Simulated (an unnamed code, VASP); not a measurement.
# MgTe in two plane-wave programs

Wanted: the spread between two codes on one cell, functional and k mesh. The cell is taken from a series of runs on this material, whose earlier steps may have relaxed, scaled, displaced or heated it; both programs get it as it stands.

Method: plane waves, with VASP 6.6.1 beside it; PBE, in the unnamed code.

## Step 1: The starting structure

The structure is cubic, space group F-43m (No. 216). The conventional cell has a = 6.549 Å, b = 6.549 Å, c = 6.549 Å, α = 90.00°, β = 90.00°, γ = 90.00°. Nearest to Te lie 4 Mg at 2.84 Å. Nearest to Mg lie 4 Te at 2.84 Å. Farther neighbours and most contacts between anions are not listed.

## Step 2: unnamed code: single point, PBE

The unnamed code runs on its default PAW (the set named soft_2) files.

A single point takes one fixed geometry, so differences don't come from the geometry; what else differs is listed under the comparison.

input.yaml

```yaml
crystal:
  lattice:
    - [0.0, 3.2745300016, 3.2745300016]
    - [3.2745300016, 0.0, 3.2745300016]
    - [3.2745300016, 3.2745300016, 0.0]
  atoms:
    - { symbol: Te, position: [0.25, 0.25, 0.25] }
    - { symbol: Mg, position: [0.0, 0.0, 0.0] }
kpoints:
  mp_grid: { grid: [7, 7, 7] }
scf:
  occupations: { method: fixed }
hamiltonian:
  xc: pbe
  pseudopotentials: { kind: paw }
output:
  optics:
    e_range: [0, 14]
    de: 0.05
    sigma: 0.1
    nscf_kmesh: { grid: [6, 6, 6] }
    bands: { spectra_wanted_up_to: 14 }
```

Command:

```console
$ dft run input.yaml --threads 4 --pin off --max-ram 8192MiB --backend cpu --events-out ev --progress --plain --runs-dir out
```

Numbers of over 12 decimals in the logs are rounded to 6 here.

The program printed:

```text
Engine: dft, x86_64-unknown-linux-gnu
Pseudopotentials: kind: paw
Pseudopotential: Te, paw, valence charge 16, recommended cutoff 420 eV (normal), Te.paw
Pseudopotential: Mg, paw, valence charge 10, recommended cutoff 420 eV (normal), Mg.paw
Functional definition: PBE
  parameter kappa = 0.804
  parameter beta = 0.066725
  exchange = pbe_x(kappa = kappa, mu = beta*pi^2/3)
  correlation = pbe_c(beta = beta)
Crystal: 2 atoms, lattice volume = 70.223 Å³
Basis set: ecut = 420 eV, 1363 PW (Γ)
Bands: 17, of which v1, the nominal top of the filled ones, is band 13 counted from 1 (12 counted from 0)
Symmetry: 24 space group operations
Space group: F-43m (ITA 216), of the structure as read, at distance tolerance 4.1e-5 Å
k-points: 20 of 343 (time reversal used)
Non-local potential: Te, projectors of the file, l = 0: 2, l = 1: 2, l = 2: 2, l = 3: 2
Non-local potential: Mg, projectors of the file, l = 0: 3, l = 1: 2, l = 2: 1
PAW form: soft (Blöchl's): semilocal exchange-correlation on the pseudo side does not see the compensation charge
PAW one-centre angular grid: Te, 590 points (default); XC on 64 Gauss nodes
PAW one-centre angular grid: Mg, 110 points (default); XC on 64 Gauss nodes
Initial density: superposition of atomic densities (neutral atoms: chi_scale 0, normalization atom), corrected by the library's trained network
Initial wavefunctions: pseudopotential atomic-orbital guess
Functional: x = pbe(κ = 0.804, μ = 0.219515), c = pbe(β = 0.066725)
SCF iter   1: F=—  HF=-8905.522458 eV  |F-HF|=—  |Δ(HF+E_count)|=         —  Δρ=8.93e-4  dr2=1.09e-3  ethr=1.77e-3  ⟨swp⟩=5.0  Hψ=1540  notcnv=0  defer=36
preconditioner: auto → none  [insulator: Δε(μ)=2.235 eV  Ē_g=8.976 eV  n_scr=14 (ndim 8)  ℏωp=12.5 eV  f_vac=0.129  ε∞_Penn≈2.9]
SCF iter   2: F=—  HF=-8905.520808 eV  |F-HF|=—  |Δ(HF+E_count)|=   1.65e-3  Δρ=3.49e-4  dr2=8.61e-5  ethr=4.18e-6  ⟨swp⟩=2.4  Hψ=796  notcnv=0  defer=36
SCF iter   3: F=—  HF=-8905.520812 eV  |F-HF|=—  |Δ(HF+E_count)|=   3.69e-6  Δρ=9.76e-5  dr2=4.71e-6  ethr=3.31e-7  ⟨swp⟩=2.0  Hψ=609  notcnv=0  defer=36
SCF iter   4: F=—  HF=-8905.520815 eV  |F-HF|=—  |Δ(HF+E_count)|=   2.97e-6  Δρ=3.93e-5  dr2=8.23e-7  ethr=1.81e-8  ⟨swp⟩=2.0  Hψ=520  notcnv=0  defer=25
SCF iter   5: F=—  HF=-8905.520816 eV  |F-HF|=—  |Δ(HF+E_count)|=   1.09e-6  Δρ=8.40e-6  dr2=4.76e-8  ethr=3.16e-9  ⟨swp⟩=2.0  Hψ=420  notcnv=0
SCF iter   6: F=—  HF=-8905.520816 eV  |F-HF|=—  |Δ(HF+E_count)|=   6.41e-8  Δρ=1.00e-6  dr2=7.05e-10  ethr=1.83e-10  ⟨swp⟩=2.6  Hψ=598  notcnv=0
SCF iter   7: F=—  HF=-8905.520816 eV  |F-HF|=—  |Δ(HF+E_count)|=   2.25e-9  Δρ=1.78e-7  dr2=1.76e-11  ethr=2.71e-12  ⟨swp⟩=2.0  Hψ=527  notcnv=0
SCF iter   8: F=-8905.520816 eV  HF=-8905.520816 eV  |F-HF|=0.00e0  |Δ(HF+E_count)|=  7.28e-12  Δρ=2.47e-8  dr2=2.28e-13  ethr=1.00e-12  ⟨swp⟩=5.4  Hψ=1221  notcnv=0
SCF 1 converged in 8 iterations: F = -8905.520816 eV  dr2 = 2.28e-13
  greatest PAW one-centre occupation: 1.000 electrons in one spin orbital (limit 2), on the Mg atom at site 1 (counted from 0), in its partial waves of l = 0
NSCF: frozen V_eff on 16 k-points
NSCF: frozen V_eff on 1 k-points
[...]
output.optics: what the bands over the 34 summed would add to eps1, eps2 and the energy-loss function is held between a lower and an upper bound (8 Lanczos steps). eps1, eps2 and their loss function (loss_summed_bands) are given on every row as the summed bands alone make them. Along an axis, on a row where the two bounds hold the loss function to about 1 % of the greater of itself and 0.5 % of |1/eps|, its cell (loss_completed) is given, with the completed eps1 and eps2 that it is formed of (a cell that is left empty reads nan in the table and null in the record). The two bounds hold it so along every axis on all 281 rows up to 14.000 eV. [rest of the remark cut]
SCF converged after 8 iterations
Free energy (F): -8905.520816 eV
Harris-Foulkes:  -8905.520816 eV  (|F-HF|=0.00e0)
Internal energy: -8905.520816 eV  (E = F + TS)
E sigma→0 (E₀):  -8905.520816 eV
Fermi energy:    3.934454 eV
--- Per-component energies (eV) ---
  E_band       = -677.552709
  E_kinetic    = 255.672908
  E_local      = -3355.543347  (includes V_loc(G=0)·N_el)
  E_nonlocal   = -214.180185
  E_hartree    = 1593.817307
  E_xc         = -152.865011
  E_vxc        = -141.005779  (∫ρ·V_xc dr)
  E_paw        = -4955.903818  (= ΣΔE_a)
  E_vpaw       = -410.130713  (= ΣTr[D̂ρ^β])
  E_aug_tail   = -0.000191  (compensation charges beyond the density's cutoff)
  E_ewald      = -2076.518481
  E_smearing   = -0.000000  (= −TS)
  E_closure    = 0.000000  (closes the sum)
  Σ components = -8905.520816   (vs F -8905.520816, Δ=0.00e0)
--- Band table (eV; the first three rows and the last of 20) ---
  k-point 0: bands = [... 9 lower, -6.1179, 3.9345, 3.9345, 3.9345, 6.1837, 9.3494, 9.3494, 9.3494]
  k-point 1: bands = [... 9 lower, -6.0293, 3.0173, 3.8494, 3.8494, 6.9381, 9.2960, 9.5492, 9.5492]
  k-point 2: bands = [... 9 lower, -5.8120, 1.7551, 3.6779, 3.6779, 7.2410, 9.6583, 9.6583, 10.2164]
  k-point 19: bands = [... 9 lower, -5.4125, 1.3286, 2.1048, 2.8142, 8.1331, 9.3645, 10.3184, 10.7723]
```

It took 13 s on 4 threads of AMD EPYC (Zen 3), shared host; peak memory 0.62 GiB.

## Step 3: VASP: single point, PBE

The same cell, functional and mesh now go to VASP, with its own data sets.

Lines of VASP's logs that name or quote its potential files are left out.

INCAR

```
  ALGO = Normal
  EDIFF = 1E-6
  ENCUT = 520
  GGA = PE
  ISIF = 2
  ISMEAR = 0
  LASPH = T
  LCHARG = F
  LREAL = F
  LWAVE = F
  NBANDS = 11
  NELM = 60
  PREC = Accurate
  SIGMA = 0.01
```

POSCAR

```
MgTe
1.0
    0.0000000000      3.2745300016      3.2745300016
    3.2745300016      0.0000000000      3.2745300016
    3.2745300016      3.2745300016      0.0000000000
Te Mg
1 1
Direct
    0.2500000000      0.2500000000      0.2500000000
    0.0000000000      0.0000000000      0.0000000000
```

KPOINTS

```
k-points
0
Gamma
  7 7 7
```

Potentials, in the order of the species: Te and Mg (PBE family, release 64).

Command:

```console
$ mpirun -np 1 vasp_std > vasp.out
```

The program printed:

```text
[banner, memory and clock lines left out]
POSCAR found type information on POSCAR TeMg
 POSCAR found :  2 types and       2 ions
 LDA part: xc-table for (Slater+PW92), standard interpolation
 POSCAR, INCAR and KPOINTS ok, starting setup
 FFT: planning ... GRIDC
 FFT: planning ... GRID_SOFT
 FFT: planning ... GRID
 WAVECAR not read
 entering main loop
N       E                     dE             d eps       ncg     rms          rms(c)
DAV:   1     0.231410755055E+02    0.23141E+02   -0.29702E+03   440   0.545E+02
DAV:   2    -0.499130441252E+01   -0.28132E+02   -0.27243E+02   543   0.778E+01
DAV:   3    -0.658197926823E+01   -0.15907E+01   -0.15890E+01   558   0.215E+01
DAV:   4    -0.660470418971E+01   -0.22725E-01   -0.22724E-01   529   0.301E+00
DAV:   5    -0.660521705610E+01   -0.51287E-03   -0.51287E-03   538   0.425E-01    0.278E+00
DAV:   6    -0.642247799054E+01    0.18274E+00   -0.33845E-01   467   0.194E+00    0.179E+00
DAV:   7    -0.639725349916E+01    0.25224E-01   -0.20457E-01   523   0.162E+00    0.931E-01
DAV:   8    -0.640102438553E+01   -0.37709E-02   -0.12382E-02   479   0.524E-01    0.192E-01
DAV:   9    -0.640088451242E+01    0.13987E-03   -0.54927E-04   503   0.112E-01    0.803E-02
DAV:  10    -0.640105007754E+01   -0.16557E-03   -0.34001E-04   485   0.841E-02    0.452E-02
DAV:  11    -0.640103845109E+01    0.11626E-04   -0.36069E-05   526   0.214E-02    0.803E-03
DAV:  12    -0.640104058682E+01   -0.21357E-05   -0.76882E-06   491   0.115E-02    0.698E-03
DAV:  13    -0.640104077203E+01   -0.18521E-06   -0.87181E-07   512   0.402E-03
   1 F= -.64010408E+01 E0= -.64010408E+01  d E =-.221666E-55
```

OUTCAR, selected parts (step 3):

```text
 ion  position               nearest neighbor table
   1  0.250  0.250  0.250-   2 2.84   2 2.84   2 2.84   2 2.84
   2  0.000  0.000  0.000-   1 2.84   1 2.84   1 2.84   1 2.84

----------------------------------------------------------------------------------------

  volume of cell :      70.2226

  direct lattice vectors                    reciprocal lattice vectors
     0.000000000  3.274530002  3.274530002    -0.152693669  0.152693669  0.152693669
     3.274530002  0.000000000  3.274530002     0.152693669 -0.152693669  0.152693669
     3.274530002  3.274530002  0.000000000     0.152693669  0.152693669 -0.152693669

 Following reciprocal coordinates:
            Coordinates               Weight
  0.000000  0.000000  0.000000      1.000000
  0.142857  0.000000  0.000000      8.000000
  0.285714  0.000000  0.000000      8.000000
  0.428571  0.000000  0.000000      8.000000
  0.142857  0.142857  0.000000      6.000000
  0.285714  0.142857  0.000000     24.000000
  0.428571  0.142857  0.000000     24.000000
 -0.428571  0.142857  0.000000     24.000000
 -0.285714  0.142857  0.000000     24.000000
 -0.142857  0.142857  0.000000     12.000000
  0.285714  0.285714  0.000000      6.000000
  0.428571  0.285714  0.000000     24.000000
 -0.428571  0.285714  0.000000     24.000000
 -0.285714  0.285714  0.000000     12.000000
  0.428571  0.428571  0.000000      6.000000
 -0.428571  0.428571  0.000000     12.000000
  0.428571  0.285714  0.142857     24.000000
 -0.428571  0.285714  0.142857     48.000000
 -0.428571  0.428571  0.142857     24.000000
 -0.285714  0.428571  0.142857     24.000000
   k-points           NKPTS =     20   k-points in BZ     NKDIM =     20   number of bands    NBANDS=     11
   number of dos      NEDOS =    301   number of ions     NIONS =      2
   total plane-waves  NPLWV =  46656
   dimension x,y,z NGX =    36 NGY =   36 NGZ =   36
   dimension x,y,z NGXF=    72 NGYF=   72 NGZF=   72
   ions per type =               1   1
   NGX,Y,Z   is equivalent  to a cutoff of  12.92, 12.92, 12.92 a.u.
[...]
11      10.2650      0.00000

 k-point     4 :       0.4286    0.0000    0.0000
  band No.  band energies     occupation
      1      -7.9465      2.00000
      2      -1.3674      2.00000
      3       1.2177      2.00000
      4       1.2177      2.00000
      5       4.7365      0.00000
      6       7.1187      0.00000
      7       7.1187      0.00000
      8       8.8013      0.00000
      9      10.6934      0.00000
     10      11.1710      0.00000
     11      11.1710      0.00000

 k-point     5 :       0.1429    0.1429    0.0000
  band No.  band energies     occupation
      1      -8.3316      2.00000
      2       0.6730      2.00000
      3       1.3323      2.00000
      4       1.3323      2.00000
      5       4.9487      0.00000
      6       6.3368      0.00000
      7       7.5535      0.00000
      8       7.5535      0.00000
      9       8.6459      0.00000
     10      10.3593      0.00000
     11      11.2479      0.00000

 k-point     6 :       0.2857    0.1429    0.0000
  band No.  band energies     occupation
      1      -8.1561      2.00000
      2      -0.2784      2.00000
      3       1.1130      2.00000
      4       1.1179      2.00000
      5       5.4645      0.00000
      6       6.3418      0.00000
      7       7.5296      0.00000
      8       7.9293      0.00000
      9       9.0435      0.00000
     10      10.5377      0.00000
     11      11.4767      0.00000

------------------------ aborting loop because EDIFF is reached ----------------------------------------

  FORCE on cell =-STRESS in cart. coord.  units (eV):
  Direction    XX          YY          ZZ          XY          YZ          ZX
  --------------------------------------------------------------------------------------
  augment   -25.99887   -25.99887   -25.99887    -0.00001    -0.00001    -0.00001
  -------------------------------------------------------------------------------------
  Total       -0.2722731     -0.2722731     -0.2722731     -0.0000000      0.0000000      0.0000000
  in kB       -6.2121002     -6.2121002     -6.2121002     -0.0000000      0.0000000      0.0000000
  external PRESSURE =      -6.2121002 kB  Pullay stress =       0.0000000 kB

 VOLUME and BASIS-vectors are now :
 -----------------------------------------------------------------------------
  energy-cutoff  :      520.00
  volume of cell :       70.22
      direct lattice vectors                 reciprocal lattice vectors
     0.000000000  3.274530002  3.274530002    -0.152693669  0.152693669  0.152693669
     3.274530002  0.000000000  3.274530002     0.152693669 -0.152693669  0.152693669
     3.274530002  3.274530002  0.000000000     0.152693669  0.152693669 -0.152693669

 POSITION                                       TOTAL-FORCE (eV/Angst)
 -----------------------------------------------------------------------------------
      1.63727      1.63727      1.63727         0.000000      0.000000      0.000000
      0.00000      0.00000      0.00000        -0.000000     -0.000000     -0.000000
 -----------------------------------------------------------------------------------
    total drift:                                0.000000      0.000000      0.000000

  FREE ENERGIE OF THE ION-ELECTRON SYSTEM (eV)
  ---------------------------------------------------
  free  energy   TOTEN  =        -6.4010407720 eV

  energy  without entropy=       -6.4010407720  energy(sigma->0) =       -6.40104077

[... 14 further parts left out ...]
```

The run ends at a pressure of -0.62 GPa.

## Step 4: Side by side

Known differences besides the potentials themselves: fixed occupations in the unnamed code, narrow Gaussian smearing in VASP; the data sets hold 26 valence electrons in the unnamed code (on its default PAW (the set named soft_2) files) and 8 in VASP; the cutoff is 420 eV in the unnamed code and 520 eV in VASP. Total energies have different zeros and are not compared.

Compared:

```
              quantity  unnamed  VASP  difference
gap on the k mesh (eV)   2.249  2.239      +0.010
```

A gap on the mesh is an upper bound, since the band edges may lie between its points.

## Step 5: Summary of results

```yaml
difference_in_gap_on_the_k_mesh_single_point_pbe: 0.010 eV
```

What this shows: The difference in gap on the k mesh is 0.010 eV (single point, PBE), within the 0.08 eV picked in this series as the mark of a large difference. The data sets hold unlike numbers of valence electrons (26 in the unnamed code and 8 in VASP), so part of the differences may come from the potentials. Such differences can come from data sets, numerical settings and the points named under the comparisons, not from the functional's error against experiment.

[Lines on the potential files, build, host, timing and source positions are cut from VASP's logs without a mark.]

[Logs are printed without paths, hosts, clocks, repeated set-up lines and the standing remarks that a program may print on its own settings, such as how far it seeks lower states.]

[Hosts, paths, dates, database ids (printed as entryN), source tags and the programs' standing remarks are cut or masked in the printed files.]

[VASP runs that did not converge can be left out without a line of their own.]
